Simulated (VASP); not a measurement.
SrC2:

```
Sr C
1.0
    -2.05715    2.05715    3.38300
     2.05715   -2.05715    3.38300
     2.05715    2.05715   -3.38300
Sr C
1 2
Direct
  0.00000 0.00000 0.00000
  0.58800 0.58800 0.00000
  0.41200 0.41200 0.00000
```

| Quantity | Value |
| --- | --- |
| Program | VASP 6.6.1 |
| Task | relaxation of cell and atoms |
| Functional | LDA |
| Potentials or basis | VASP PAW LDA potentials, release 64 (Sr_sv, C) |
| Cutoff | 600 eV |
| k mesh | 8 × 8 × 8 |
| Occupations | gaussian, width 0.02 eV |
| Spin | no spin polarisation |

At the start: pressure 2.8 GPa; volume 19.09 Å³/atom.

Problem. Where does the relaxation end?

Solution. Over 19 steps the energy falls by 76.9 meV/atom and the volume is 17.80 Å³/atom (-6.7 %); space group I4/mmm (No. 139, to 0.05 Å).

The path:
| step | energy change (eV) | largest force (eV/Å) | pressure (GPa) | volume (Å³) |
| --- | --- | --- | --- | --- |
| 1 | 0.0000 | 6.1470 | 2.76 | 57.27 |
| 2 | 5.2415 | 6.6240 | -16.82 | 59.79 |
| 3 | 1.6636 | 9.4265 | -15.96 | 58.43 |
| 4 | 0.0771 | 5.2023 | -9.63 | 57.71 |
| 5 | -0.1430 | 2.2648 | -6.09 | 57.50 |
| 6 | -0.1840 | 0.0694 | -3.60 | 57.38 |
| 7 | -0.1842 | 0.0748 | -3.45 | 57.38 |
| 8 | -0.2244 | 0.0898 | -1.07 | 54.70 |
| 9 | -0.2288 | 0.0937 | 0.10 | 53.60 |
| 10 | -0.2288 | 0.0938 | 0.18 | 53.52 |
| 11 | -0.2221 | 1.1199 | -1.16 | 53.36 |
| 12 | -0.2293 | 0.1669 | -0.10 | 53.49 |
| 13 | -0.2306 | 0.0044 | 0.08 | 53.34 |
| 14 | -0.2306 | 0.0017 | 0.08 | 53.34 |
| 15 | -0.2306 | 0.0300 | -0.01 | 53.39 |
| 16 | -0.2306 | 0.0259 | 0.00 | 53.38 |
| 17 | -0.2306 | 0.0078 | 0.01 | 53.40 |
| 18 | -0.2306 | 0.0050 | 0.01 | 53.41 |
| 19 | -0.2306 | 0.0021 | 0.00 | 53.41 |

Final structure:
```cif
data_structure
_symmetry_space_group_name_H-M 'P 1'
_symmetry_Int_Tables_number 1
_cell_length_a 4.3788
_cell_length_b 4.3788
_cell_length_c 4.3788
_cell_angle_alpha 125.711
_cell_angle_beta 125.711
_cell_angle_gamma 80.364
_cell_volume 53.41
loop_
_atom_site_label
_atom_site_type_symbol
_atom_site_fract_x
_atom_site_fract_y
_atom_site_fract_z
_atom_site_occupancy
Sr1 Sr 0.00000 0.00000 0.00000 1
C1 C 0.59363 0.59363 0.00000 1
C2 C 0.40637 0.40637 0.00000 1
```

The LDA cell relaxation behind this (3 atoms in its input) took 13 min (wall time) on one MPI rank of Intel Xeon Platinum 8259CL (Skylake/Cascade Lake). Launch command: `mpirun -np 1 vasp_std > vasp.out`. The host was shared with other jobs, which can slow a run.
